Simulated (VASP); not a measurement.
# La8In8HO24 (a cell with a defect) in VASP: notebook

La8In8HO24 (a cell with a defect) is run at these levels: LDA; tasks: single point.

All numbers are computed with VASP 6.6.1; they aren't measurements. Logs are shortened: lines on timing, memory, paths and dates and some standing lists are left out, and cuts for length are marked.

### 1 The cell of the first run

The cell holds a defect, 41 atoms: a = 9.898 Å, b = 8.166 Å, c = 10.039 Å, α = 64.92°, β = 48.36°, γ = 66.72°.

### 2 Single point, LDA

Input file INCAR:

```
  PREC = Accurate
  ENCUT = 520
  EDIFF = 1E-6
  ISMEAR = 0
  SIGMA = 0.01
  LREAL = Auto
  LASPH = True
  NELM = 60
  ALGO = Normal
  ISIF = 2
  LWAVE = False
  LCHARG = True
  GGA = CA
  LELF = True
  LVHAR = True
  NELECT = 336.0
  NBANDS = 194
```

Input file KPOINTS:

```
Automatic mesh
0
Gamma
  1 1 1
  0.25 0.25 0.25
```

Input file POSCAR:

```
La8In8HO24
1.0
    0.0000000000      8.1255218500      5.6516187200
    5.8948238100      0.0000000000      5.6516187200
    5.8948238100      8.1255218500      0.0000000000
La In O H
8 8 24 1
Direct
    0.1693406526      0.8579984670      0.0860845420
    0.6682047273      0.3511147430      0.5859253074
    0.3624360597      0.1641624508      0.3865859862
    0.8706705650      0.6371418728      0.8745067001
    0.1457228359      0.3362530608      0.1037802776
    0.6433116201      0.8386875053      0.6055743207
    0.3460492773      0.6417549743      0.4082343383
    0.8423358360      0.1512492373      0.9048545922
    0.2547823641      0.2471391456      0.7453505689
    0.7632148790      0.7371724295      0.2592907709
    0.2466343904      0.7505882248      0.7503540061
    0.7529938314      0.2425255550      0.2512023483
    0.0069125853     -0.0008291954      0.4966860851
    0.4986305900      0.4992235257     -0.0032402539
    0.0077286176      0.4991792510      0.4923421563
    0.5036025852      0.0068347148     -0.0144162815
    0.4106043794      0.2117976570      0.8344132560
    0.9179415375      0.7129190100      0.3397514684
    0.2175782492      0.9081730294      0.5346650052
    0.7026852003      0.4026574121      0.0482761672
    0.2859720932      0.5937500265      0.9596239666
    0.7979835434      0.0856838177      0.4562102411
    0.0917002437      0.2974560510      0.6580880299
    0.6121053157      0.8019256719      0.1376181005
    0.0307399840      0.1691252326      0.0288905245
    0.5305295228      0.6631718457      0.5320630294
    0.1752904542      0.5286188498      0.7595387346
    0.6697608590      0.0213257471      0.2704736443
    0.0268600570      0.2823193280      0.4122502015
    0.5257936985      0.7807302137      0.9137574117
    0.2893877066      0.5213232112      0.2748271321
    0.7844405027      0.0252215121      0.7737277274
    0.4742611066      0.3288468568      0.4638127969
    0.9516226550      0.8256281642      0.9664140309
    0.3295587861      0.9662673060      0.7350113621
    0.8331804171      0.4650088918      0.2349277192
    0.4845907405      0.2162440462      0.0762128712
    0.9990697250      0.7149487677      0.5687637305
    0.2280435961      0.9778226058      0.2157740524
    0.7240680387      0.4820534882      0.7178123988
    0.7317101665      0.8511750993      0.0467007610
```

Potentials or basis: VASP PAW LDA potentials, release 64 (La, In_d, O, H).

Run with:

```console
cat potpaw_LDA.64/La/POTCAR potpaw_LDA.64/In_d/POTCAR potpaw_LDA.64/O/POTCAR potpaw_LDA.64/H/POTCAR > POTCAR
mpirun -np 1 vasp_std > vasp.out
```

OUTCAR:

```text
PREC = Accurate
   ENCUT = 520
   EDIFF = 1E-6
   ISMEAR = 0
   LREAL = Auto
   LASPH = True
   NELM = 60
   ISIF = 2
   GGA = CA
   NELECT = 336.0

 ion  position               nearest neighbor table
   1  0.169  0.858  0.086-  18 2.33  39 2.35  25 2.39  21 2.45  35 2.60  30 2.63  14 3.29  16 3.34
                            11 3.36   9 3.40  10 3.54  15 3.56  13 3.83  12 3.83
   2  0.668  0.351  0.586-  17 2.33  26 2.39  40 2.42  22 2.45  36 2.59  29 2.64  13 3.30  12 3.31
                            10 3.33  15 3.42  16 3.47   9 3.59  14 3.84
   3  0.362  0.164  0.387-  19 2.35  28 2.37  37 2.37  23 2.51  33 2.61  31 2.63  15 3.29   9 3.31
                            12 3.38  14 3.38  13 3.57  11 3.62
   4  0.871  0.637  0.875-  38 2.29  20 2.30  27 2.31  24 2.58  34 2.65  13 3.43  11 3.44  16 3.52
                            14 3.53  12 3.58  10 3.64  15 3.66   9 3.70
   5  0.146  0.336  0.104-  21 2.35  29 2.36  36 2.37  17 2.45  25 2.64  39 2.65  16 3.28   9 3.33
                            13 3.41  12 3.41  14 3.55  11 3.58  10 3.76  15 3.84
   6  0.643  0.839  0.606-  22 2.34  30 2.36  35 2.38  18 2.46  40 2.64  26 2.66  10 3.22  15 3.36
                            14 3.40  11 3.44  12 3.53  13 3.63  16 3.78   9 3.81
   7  0.346  0.642  0.408-  33 2.37  31 2.37  19 2.44  24 2.50  38 2.57  27 2.59  11 3.31  13 3.33
                             9 3.41  15 3.43  10 3.64  16 3.67
   8  0.842  0.151  0.905-  23 2.31  32 2.40  20 2.41  34 2.42  37 2.64  28 2.70  14 3.30  12 3.32
                            16 3.46  15 3.55   9 3.55  10 3.59  13 3.85  11 3.85
   9  0.255  0.247  0.745-  17 2.13  33 2.13  35 2.14  23 2.14  25 2.15  27 2.15   3 3.31   5 3.33
                             1 3.40   7 3.41   8 3.55   2 3.59   4 3.70   6 3.81  16 3.97
  10  0.763  0.737  0.259-  18 2.07  26 2.12  41 2.12  36 2.12  34 2.15  28 2.15  24 2.29   6 3.22
                             2 3.33   1 3.54   8 3.59   7 3.64   4 3.64   5 3.76  15 3.88
  11  0.247  0.751  0.750-  35 2.13  27 2.14  19 2.14  21 2.15  26 2.18  34 2.21   7 3.31   1 3.36
                             6 3.44   4 3.44   5 3.58   3 3.62   8 3.85  13 4.01
  12  0.753  0.243  0.251-  25 2.14  33 2.14  22 2.15  28 2.16  36 2.16  20 2.16   2 3.31   8 3.32
                             3 3.38   5 3.41   6 3.53   4 3.58   1 3.83
  13  0.007  0.999  0.497-  38 2.14  29 2.14  32 2.15  19 2.15  22 2.16  39 2.16   2 3.30   7 3.33
                             5 3.41   4 3.43   3 3.57   6 3.63   1 3.83   8 3.85  11 4.01
  14  0.499  0.499  0.997-  37 2.13  31 2.14  30 2.15  40 2.15  21 2.16  20 2.18   1 3.29   8 3.30
                             3 3.38   6 3.40   4 3.53   5 3.55   2 3.84
  15  0.008  0.499  0.492-  18 2.12  31 2.13  29 2.14  23 2.15  40 2.15  38 2.15   3 3.29   6 3.36
                             2 3.42   7 3.43   8 3.55   1 3.56   4 3.66   5 3.84  10 3.88
  16  0.504  0.007  0.986-  17 2.11  32 2.12  39 2.12  30 2.14  37 2.15  24 2.21  41 2.45   5 3.28
                             1 3.34   8 3.46   2 3.47   4 3.52   7 3.67   6 3.78   9 3.97
  17  0.411  0.212  0.834-  16 2.11   9 2.13   2 2.33   5 2.45
  18  0.918  0.713  0.340-  10 2.07  15 2.12   1 2.33   6 2.46
  19  0.218  0.908  0.535-  11 2.14  13 2.15   3 2.35   7 2.44
  20  0.703  0.403  0.048-  12 2.16  14 2.18   4 2.30   8 2.41
  21  0.286  0.594  0.960-  11 2.15  14 2.16   5 2.35   1 2.45
  22  0.798  0.086  0.456-  12 2.15  13 2.16   6 2.34   2 2.45
  23  0.092  0.297  0.658-   9 2.14  15 2.15   8 2.31   3 2.51
  24  0.612  0.802  0.138-  41 1.01  16 2.21  10 2.29   7 2.50   4 2.58
  25  0.031  0.169  0.029-  12 2.14   9 2.15   1 2.39   5 2.64
  26  0.531  0.663  0.532-  10 2.12  11 2.18   2 2.39   6 2.66
  27  0.175  0.529  0.760-  11 2.14   9 2.15   4 2.31   7 2.59
  28  0.670  0.021  0.270-  10 2.15  12 2.16   3 2.37   8 2.70
  29  0.027  0.282  0.412-  15 2.14  13 2.14   5 2.36   2 2.64
  30  0.526  0.781  0.914-  16 2.14  14 2.15   6 2.36   1 2.63
  31  0.289  0.521  0.275-  15 2.13  14 2.14   7 2.37   3 2.63
  32  0.784  0.025  0.774-  16 2.12  13 2.15   8 2.40
  33  0.474  0.329  0.464-   9 2.13  12 2.14   7 2.37   3 2.61
  34  0.952  0.826  0.966-  10 2.15  11 2.21   8 2.42   4 2.65
  35  0.330  0.966  0.735-  11 2.13   9 2.14   6 2.38   1 2.60
  36  0.833  0.465  0.235-  10 2.12  12 2.16   5 2.37   2 2.59
  37  0.485  0.216  0.076-  14 2.13  16 2.15   3 2.37   8 2.64
  38  0.999  0.715  0.569-  13 2.14  15 2.15   4 2.29   7 2.57
  39  0.228  0.978  0.216-  16 2.12  13 2.16   1 2.35   5 2.65
  40  0.724  0.482  0.718-  14 2.15  15 2.15   2 2.42   6 2.64
  41  0.732  0.851  0.047-  24 1.01  10 2.12  16 2.45

  LATTYP: Found a face centered orthorhombic cell.
 ALAT       =    11.3032374400
 B/A-ratio  =     1.0430328198
 C/A-ratio  =     1.4377335508

  Lattice vectors:

 A1 = (   5.8948238100,   8.1255218500,   0.0000000000)
 A2 = (   0.0000000000,   8.1255218500,   5.6516187200)
 A3 = (   5.8948238100,   0.0000000000,   5.6516187200)

Analysis of symmetry for initial positions (statically):
=====================================================================
 Subroutine PRICEL returns:
 Original cell was already a primitive cell.

 Routine SETGRP: Setting up the symmetry group for a
 face centered orthorhombic supercell.

 Subroutine GETGRP returns: Found  1 space group operations
 (whereof  1 operations were pure point group operations)
 out of a pool of  8 trial point group operations.

[... 138 lines left out ...]

  Shift w.r.t. Gamma in fractional coordinates (k-lattice)
     0.250000000  0.250000000  0.250000000

 Subroutine IBZKPT returns following result:
 ===========================================

 Found      4 irreducible k-points:

 Following reciprocal coordinates:
            Coordinates               Weight
  0.250000  0.250000  0.250000      2.000000
  0.000000  0.000000 -0.250000      2.000000
 -0.250000  0.000000  0.000000      2.000000
  0.000000 -0.250000  0.000000      2.000000
   k-points           NKPTS =      4   k-points in BZ     NKDIM =      4   number of bands    NBANDS=    194
   number of dos      NEDOS =    301   number of ions     NIONS =     41
   total plane-waves  NPLWV = 409600
   dimension x,y,z NGX =    80 NGY =   64 NGZ =   80
   dimension x,y,z NGXF=   160 NGYF=  128 NGZF=  160
   ions per type =               8   8  24   1
   NGX,Y,Z   is equivalent  to a cutoff of  13.44, 13.03, 13.25 a.u.
   NGXF,Y,Z  is equivalent  to a cutoff of  26.87, 26.06, 26.50 a.u.
 SYSTEM =  unknown system
   PREC   = accura    normal or accurate (medium, high low for compatibility)
   ISTART =      0    job   : 0-new  1-cont  2-samecut
   ICHARG =      2    charge: 1-file 2-atom 10-const
   ISPIN  =      1    spin polarized calculation?
   LNONCOLLINEAR =      F non collinear calculations
   LSORBIT =      F    spin-orbit coupling
   LASPH  =      T    aspherical Exc in radial PAW
   ENCUT  =  520.0 eV  38.22 Ry    6.18 a.u.  18.40 15.18 18.67*2*pi/ulx,y,z
   NELM   =     60;   NELMIN=  2; NELMDL= -5     # of ELM steps
   EDIFF  = 0.1E-05   stopping-criterion for ELM
   LREAL  =      T    real-space projection
   EDIFFG = 0.1E-04   stopping-criterion for IOM
   NSW    =      0    number of steps for IOM
   IBRION =     -1    ionic relax: 0-MD 1-quasi-New 2-CG
   NFREE  =      0    steps in history (QN), initial steepest desc. (CG)
   ISIF   =      2    stress and relaxation
   ISYM   =      2    0-nonsym 1-usesym 2-fastsym
   POTIM  = 0.5000    time-step for ionic-motion
   TEBEG  =    0.0;   TEEND  =   0.0 temperature during run
   PSTRESS=    0.0 pullay stress
   NELECT =     336.0000    total number of electrons
   NUPDOWN=      -1.0000    fix difference up-down
   EMIN   =  10.00;   EMAX   =-10.00  energy-range for DOS
   EFERMI =   0.00;   METHOD = LEGACY
   ISMEAR =     0;   SIGMA  =   0.01  broadening in eV -4-tet -1-fermi 0-gaus
   EFERMI_NEDOS =   21; number of points for ismear=-14 and -15
   IALGO  =     38    algorithm
   IMIX   =      4    mixing-type and parameters
     AMIX     =   0.40;   BMIX     =  1.00
     AMIX_MAG =   1.60;   BMIX_MAG =  1.00
  volume/ion in A,a.u.               =      13.21        89.11
  Fermi-wavevector in a.u.,A,eV,Ry     =   1.396410  2.638832 26.530828  1.949961
  Thomas-Fermi vector in A             =   2.519767
   LORBIT       =      0    0 simple, 1 ext, 2 COOP (PROOUT), +10 PAW based schemes
   GGA     = CA    functional components
   LHFCALC =     F    Hartree Fock is set to
   AEXX    =    0.0000 exact exchange contribution
   IVDW    =     0    specifies the selected vdW correction
   LEPSILON=     F    determine dielectric tensor
   LRPA    =     F    only Hartree local field effects (RPA)
 non-spin polarized calculation
 Gauss-broadening in eV      SIGMA  =   0.01
  energy-cutoff  :      520.00
  volume of cell :      541.41
 maximum number of plane-waves:     14576
 NGX is ok and might be reduce to    80
   NGX = 37   NGY = 31   NGZ = 37

 number of electron     335.9999996 magnetization

 Free energy of the ion-electron system (eV)
  ---------------------------------------------------
  ext. energy  EPLUGINS =         0.00000000
  ---------------------------------------------------
  free energy    TOTEN  =      -323.33311851 eV

  energy without entropy =     -323.33311851  energy(sigma->0) =     -323.33311851

 E-fermi :   6.4922     XC(G=0): -11.6899

 val. band max:        6.3571063732   @ k =   0.0000  -0.2500   0.0000
 cond. band min:       9.7868445545   @ k =   0.0000  -0.2500   0.0000
 fundamental gap:      3.4297381813
 Fermi energy:         6.4921581035

 k-point     1 :       0.2500    0.2500    0.2500
  band No.  band energies     occupation
      1     -23.2470      2.00000
      2     -23.1590      2.00000
      3     -23.0474      2.00000
      4     -23.0278      2.00000
      5     -22.9953      2.00000
      6     -22.9765      2.00000
[... 721 lines left out ...]
    179      11.4017      0.00000
    180      11.4136      0.00000
 [bands above 180 left out]

------------------------ aborting loop because EDIFF is reached ----------------------------------------

  FORCE on cell =-STRESS in cart. coord.  units (eV):
  Direction    XX          YY          ZZ          XY          YZ          ZX
  --------------------------------------------------------------------------------------
  -------------------------------------------------------------------------------------
  Total       -8.7186589     -4.0327542     -5.8813596      1.3058687     -1.0522168      0.7470331
  in kB      -25.8009279    -11.9340373    -17.4045730      3.8644275     -3.1138012      2.2106780
  external PRESSURE =     -18.3798461 kB  Pullay stress =       0.0000000 kB

 VOLUME and BASIS-vectors are now :
 -----------------------------------------------------------------------------
  energy-cutoff  :      520.00
  volume of cell :      541.41
      direct lattice vectors                 reciprocal lattice vectors
     0.000000000  8.125521850  5.651618720    -0.084820177  0.061534509  0.088470229
     5.894823810  0.000000000  5.651618720     0.084820177 -0.061534509  0.088470229
     5.894823810  8.125521850  0.000000000     0.084820177  0.061534509 -0.088470229

 POSITION                                       TOTAL-FORCE (eV/Angst)
 -----------------------------------------------------------------------------------
      5.56520      2.07546      5.80613        -0.004503      0.021413      0.021756
      5.52369     10.19046      5.76081         0.030734      0.019365      0.011070
      3.24656      6.08620      2.97613        -0.006638      0.006931     -0.020917
      8.91090     14.18048      8.52158         0.009910      0.012419     -0.021135
      2.59392      2.02734      2.72394        -0.009533      0.013246      0.032123
      8.51367     10.14785      8.37569        -0.002854      0.014237      0.019513
[... 33 lines left out ...]
      7.07300     11.71603      6.81654        -0.010611     -0.049884     -0.038616
      5.29282      6.32499      8.94586         0.046923     -0.048128      0.088235
 -----------------------------------------------------------------------------------
    total drift:                                0.010852     -0.051438     -0.017683

  FREE ENERGIE OF THE ION-ELECTRON SYSTEM (eV)
  ---------------------------------------------------
  free  energy   TOTEN  =      -323.3331185093 eV

  energy  without entropy=     -323.3331185093  energy(sigma->0) =     -323.33311851
```

It took 25 min on 1 thread of Intel Xeon Platinum 8488C (Sapphire Rapids), shared host; peak memory 0.77 GiB.

What came out:

```
Free energy   : -323.3331 eV
Largest force : 0.198 eV/Å
```

Forces on the atoms (eV/Å):
```
La  -0.005  0.021  0.022
La   0.031  0.019  0.011
La  -0.007  0.007 -0.021
La   0.010  0.012 -0.021
La  -0.010  0.013  0.032
La  -0.003  0.014  0.020
La  -0.033  0.005 -0.004
La  -0.020  0.005 -0.011
In  -0.011  0.009 -0.002
In  -0.015  0.000  0.019
In   0.011 -0.003 -0.002
In  -0.003 -0.010  0.000
In   0.005  0.009  0.009
In  -0.003 -0.001  0.013
In  -0.003  0.003 -0.008
In   0.007 -0.014 -0.019
O   -0.001 -0.019  0.006
O   -0.008  0.024  0.001
O    0.002 -0.002  0.044
O    0.001  0.003  0.074
O    0.003  0.015 -0.050
O    0.020 -0.011 -0.042
O   -0.014 -0.001  0.011
O    0.069 -0.041 -0.181
O   -0.017  0.062 -0.016
O   -0.019  0.049 -0.007
O    0.014 -0.003  0.037
O   -0.004  0.015  0.038
O    0.003  0.014  0.009
O    0.006  0.024  0.017
O    0.000  0.051  0.043
O   -0.018  0.070  0.035
O    0.014 -0.060  0.018
O   -0.008 -0.046  0.013
O   -0.002 -0.025 -0.021
O   -0.026 -0.041 -0.026
O   -0.012 -0.005 -0.013
O    0.000 -0.001 -0.026
O    0.009 -0.064 -0.051
O   -0.011 -0.050 -0.039
H    0.047 -0.048  0.088
```

Caveat: the cell carries a net charge on a neutralising background, which shifts energy and pressure; the cell is charged against a uniform background, so pressure and absolute levels hang on convention; spin-orbit coupling is left out, which moves the levels of the heavy elements.

(Continued in part 2 of 2.)
